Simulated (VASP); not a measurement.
# InRh (P4/mmm) in VASP: notebook

InRh is run at these levels: r2SCAN; tasks: single point.

Program: VASP 6.6.1. These are calculated values, not measurements. Logs are shortened: lines on timing, memory, paths and dates and some standing lists are left out, and cuts for length are marked.

## 1. The cell of the first run

It takes space group P4/mmm (No. 123, tetragonal). Conventional cell: a = 3.196 Å, b = 3.196 Å, c = 3.164 Å, α = 90.00°, β = 90.00°, γ = 90.00°. In (site symmetry 4/mmm) has 8 Rh at 2.76 Å and 6 In at 3.16 to 3.20 Å within 3.6 Å. Within 3.6 Å of Rh (site symmetry 4/mmm) lie 8 In at 2.76 Å and 6 Rh at 3.16 to 3.20 Å.

## 2. Single point, r2SCAN (strain -0.0100 x Voigt [1, 0, 0, 0, 0, 0])

POSCAR reads:

```
InRh
1.0
    3.1640400000      0.0000000000      0.0000000000
    0.0000000000      3.1960000000      0.0000000000
    0.0000000000      0.0000000000      3.1960000000
In Rh
1 1
Direct
    0.5000000000      0.5000000000      0.5000000000
    0.0000000000      0.0000000000      0.0000000000
```

INCAR.step1 reads:

```
SYSTEM = InRh
ALGO = Normal
EDIFF = 1E-4
ENCUT = 520
GGA = PE
ISMEAR = 0
LASPH = .TRUE.
LCHARG = .FALSE.
LREAL = .FALSE.
LWAVE = .TRUE.
NBANDS = 21
NELM = 80
PREC = Accurate
SIGMA = 0.15
```

INCAR.step2 reads:

```
SYSTEM = InRh
ALGO = Normal
EDIFF = 1E-7
ENCUT = 520
ISIF = 2
ISMEAR = 0
ISTART = 1
LASPH = .TRUE.
LCHARG = .TRUE.
LELF = .TRUE.
LMIXTAU = .TRUE.
LREAL = .FALSE.
LVHAR = .TRUE.
LWAVE = .FALSE.
METAGGA = R2SCAN
NBANDS = 21
NELM = 80
PREC = Accurate
SIGMA = 0.15
```

KPOINTS reads:

```
k-points
0
G
  16 16 16
  0 0 0
```

Potentials or basis: VASP PAW PBE potentials, release 64 (In_d, Rh_pv).

On the command line:

```bash
$ cat potpaw_PBE.64/In_d/POTCAR potpaw_PBE.64/Rh_pv/POTCAR > POTCAR
$ cp INCAR.step1 INCAR
$ mpirun -np 1 vasp_std > vasp.out
$ cp INCAR.step2 INCAR
$ mpirun -np 1 vasp_std > vasp.out
```

OUTCAR:

```text
SYSTEM = InRh
   EDIFF = 1E-7
   ENCUT = 520
   ISIF = 2
   ISMEAR = 0
   ISTART = 1
   LASPH = .TRUE.
   LREAL = .FALSE.
   METAGGA = R2SCAN
   NELM = 80
   PREC = Accurate

 ion  position               nearest neighbor table
   1  0.500  0.500  0.500-   2 2.76   2 2.76   2 2.76   2 2.76   2 2.76   2 2.76   2 2.76   2 2.76

   2  0.000  0.000  0.000-   1 2.76   1 2.76   1 2.76   1 2.76   1 2.76   1 2.76   1 2.76   1 2.76

  LATTYP: Found a simple tetragonal cell.
 ALAT       =     3.1960000000
 C/A-ratio  =     0.9900000000

  Lattice vectors:

 A1 = (   0.0000000000,   3.1960000000,   0.0000000000)
 A2 = (   0.0000000000,   0.0000000000,   3.1960000000)
 A3 = (   3.1640400000,   0.0000000000,   0.0000000000)

Analysis of symmetry for initial positions (statically):
=====================================================================
 Subroutine PRICEL returns:
 Original cell was already a primitive cell.

 Routine SETGRP: Setting up the symmetry group for a
 simple tetragonal supercell.

 Subroutine GETGRP returns: Found 16 space group operations
 (whereof 16 operations were pure point group operations)
 out of a pool of 16 trial point group operations.

The static configuration has the point symmetry D_4h.

Analysis of symmetry for dynamics (positions and initial velocities):
=====================================================================
 Subroutine PRICEL returns:
 Original cell was already a primitive cell.

 Routine SETGRP: Setting up the symmetry group for a
 simple tetragonal supercell.

 Subroutine GETGRP returns: Found 16 space group operations
 (whereof 16 operations were pure point group operations)
 out of a pool of 16 trial point group operations.

The dynamic configuration has the point symmetry D_4h.

 Subroutine INISYM returns: Found 16 space group operations
 (whereof 16 operations are pure point group operations),
 and found     1 'primitive' translations

----------------------------------------------------------------------------------------

                                     Primitive cell

  volume of cell :      32.3188

  direct lattice vectors                    reciprocal lattice vectors
     3.164040000  0.000000000  0.000000000     0.316051630  0.000000000  0.000000000
     0.000000000  3.196000000  0.000000000     0.000000000  0.312891114  0.000000000
[... 75 lines left out ...]
 SYSTEM =  InRh
   PREC   = accura    normal or accurate (medium, high low for compatibility)
   ISTART =      1    job   : 0-new  1-cont  2-samecut
   ICHARG =      0    charge: 1-file 2-atom 10-const
   ISPIN  =      1    spin polarized calculation?
   LNONCOLLINEAR =      F non collinear calculations
   LSORBIT =      F    spin-orbit coupling
   LASPH  =      T    aspherical Exc in radial PAW
   ENCUT  =  520.0 eV  38.22 Ry    6.18 a.u.   5.88  5.94  5.94*2*pi/ulx,y,z
   NELM   =     80;   NELMIN=  2; NELMDL=  0     # of ELM steps
   EDIFF  = 0.1E-06   stopping-criterion for ELM
   LREAL  =      F    real-space projection
   EDIFFG = 0.1E-05   stopping-criterion for IOM
   NSW    =      0    number of steps for IOM
   IBRION =     -1    ionic relax: 0-MD 1-quasi-New 2-CG
   NFREE  =      0    steps in history (QN), initial steepest desc. (CG)
   ISIF   =      2    stress and relaxation
   ISYM   =      2    0-nonsym 1-usesym 2-fastsym
   POTIM  = 0.5000    time-step for ionic-motion
   TEBEG  =    0.0;   TEEND  =   0.0 temperature during run
   PSTRESS=    0.0 pullay stress
   NELECT =      28.0000    total number of electrons
   NUPDOWN=      -1.0000    fix difference up-down
   EMIN   =  10.00;   EMAX   =-10.00  energy-range for DOS
   EFERMI =   0.00;   METHOD = LEGACY
   ISMEAR =     0;   SIGMA  =   0.15  broadening in eV -4-tet -1-fermi 0-gaus
   EFERMI_NEDOS =   21; number of points for ismear=-14 and -15
   IALGO  =     38    algorithm
   IMIX   =      4    mixing-type and parameters
     AMIX     =   0.40;   BMIX     =  1.00
     AMIX_MAG =   1.60;   BMIX_MAG =  1.00
  volume/ion in A,a.u.               =      16.16       109.05
  Fermi-wavevector in a.u.,A,eV,Ry     =   1.560663  2.949225 33.139269  2.435668
  Thomas-Fermi vector in A             =   2.663842
   LORBIT       =      0    0 simple, 1 ext, 2 COOP (PROOUT), +10 PAW based schemes
   METAGGA = R2SCAN    functional components
   LHFCALC =     F    Hartree Fock is set to
   AEXX    =    0.0000 exact exchange contribution
   IVDW    =     0    specifies the selected vdW correction
   LEPSILON=     F    determine dielectric tensor
   LRPA    =     F    only Hartree local field effects (RPA)
 non-spin polarized calculation
 Gauss-broadening in eV      SIGMA  =   0.15
  energy-cutoff  :      520.00
  volume of cell :       32.32
 maximum number of plane-waves:       904
 NGX is ok and might be reduce to    24
   NGX = 11   NGY = 11   NGZ = 11

 number of electron      28.0000003 magnetization

 Free energy of the ion-electron system (eV)
  ---------------------------------------------------
  ext. energy  EPLUGINS =         0.00000000
  ---------------------------------------------------
  free energy    TOTEN  =       -47.71660122 eV

  energy without entropy =      -47.70431580  energy(sigma->0) =      -47.71045851

 E-fermi :  11.7155     XC(G=0): -13.9538

 val. band max:       11.7118870121   @ k =   0.1250   0.4375   0.4375
 cond. band min:      11.7178965245   @ k =   0.0000   0.5000   0.1250
 fundamental gap:      0.0060095124
 Fermi energy:        11.7155372984

 k-point     1 :       0.0000    0.0000    0.0000
  band No.  band energies     occupation
      1     -35.9063      2.00000
      2     -35.9054      2.00000
      3     -35.9054      2.00000
      4      -3.9584      2.00000
      5      -3.9377      2.00000
      6      -3.4147      2.00000
[... 565 lines left out ...]
     20      25.5448      0.00000
     21      27.5323      0.00000

 [... further k-points ...]
[... 5 lines left out ...]
  --------------------------------------------------------------------------------------
  -------------------------------------------------------------------------------------
  Total        0.8298678      0.8282471      0.8282471      0.0000000      0.0000000      0.0000000
  in kB       41.1399725     41.0596278     41.0596278      0.0000000      0.0000000      0.0000000
  external PRESSURE =      41.0864094 kB  Pullay stress =       0.0000000 kB

 VOLUME and BASIS-vectors are now :
 -----------------------------------------------------------------------------
  energy-cutoff  :      520.00
  volume of cell :       32.32
      direct lattice vectors                 reciprocal lattice vectors
     3.164040000  0.000000000  0.000000000     0.316051630  0.000000000  0.000000000
     0.000000000  3.196000000  0.000000000     0.000000000  0.312891114  0.000000000
     0.000000000  0.000000000  3.196000000     0.000000000  0.000000000  0.312891114

 POSITION                                       TOTAL-FORCE (eV/Angst)
 -----------------------------------------------------------------------------------
      1.58202      1.59800      1.59800         0.000000      0.000000      0.000000
      0.00000      0.00000      0.00000         0.000000      0.000000      0.000000
 -----------------------------------------------------------------------------------
    total drift:                                0.000000      0.000000     -0.000000

  FREE ENERGIE OF THE ION-ELECTRON SYSTEM (eV)
  ---------------------------------------------------
  free  energy   TOTEN  =       -47.7166012216 eV

  energy  without entropy=      -47.7043158009  energy(sigma->0) =      -47.71045851
```

OUTCAR.step1:

```text
SYSTEM = InRh
   EDIFF = 1E-4
   ENCUT = 520
   GGA = PE
   ISMEAR = 0
   LASPH = .TRUE.
   LREAL = .FALSE.
[... 799 lines left out ...]
      1.58202      1.59800      1.59800         0.000000      0.000000      0.000000
      0.00000      0.00000      0.00000         0.000000      0.000000      0.000000
 -----------------------------------------------------------------------------------
    total drift:                                0.000000      0.000000     -0.000000

  FREE ENERGIE OF THE ION-ELECTRON SYSTEM (eV)
  ---------------------------------------------------
  free  energy   TOTEN  =       -10.5686010551 eV

  energy  without entropy=      -10.5552589337  energy(sigma->0) =      -10.56192999
```

Wall time 4 min (1 thread of Intel Xeon 6975P-C (Granite Rapids), shared host); peak memory 0.36 GiB.

What came out:

* Free energy: -47.7166 eV
* Pressure: 4.1 GPa
* Band gap on the k mesh: zero (bands 14 and 15 overlap by 2.36 eV)

Caveat: the cell differs from its parent crystal (strain -0.0100 x Voigt [1, 0, 0, 0, 0, 0]); the cell stands under pressure; the PAW data sets were made with another functional, which shifts forces and pressure a little; spin-orbit coupling is left out, which moves the levels of the heavy elements.

(Part 1 of 2 ends here.)
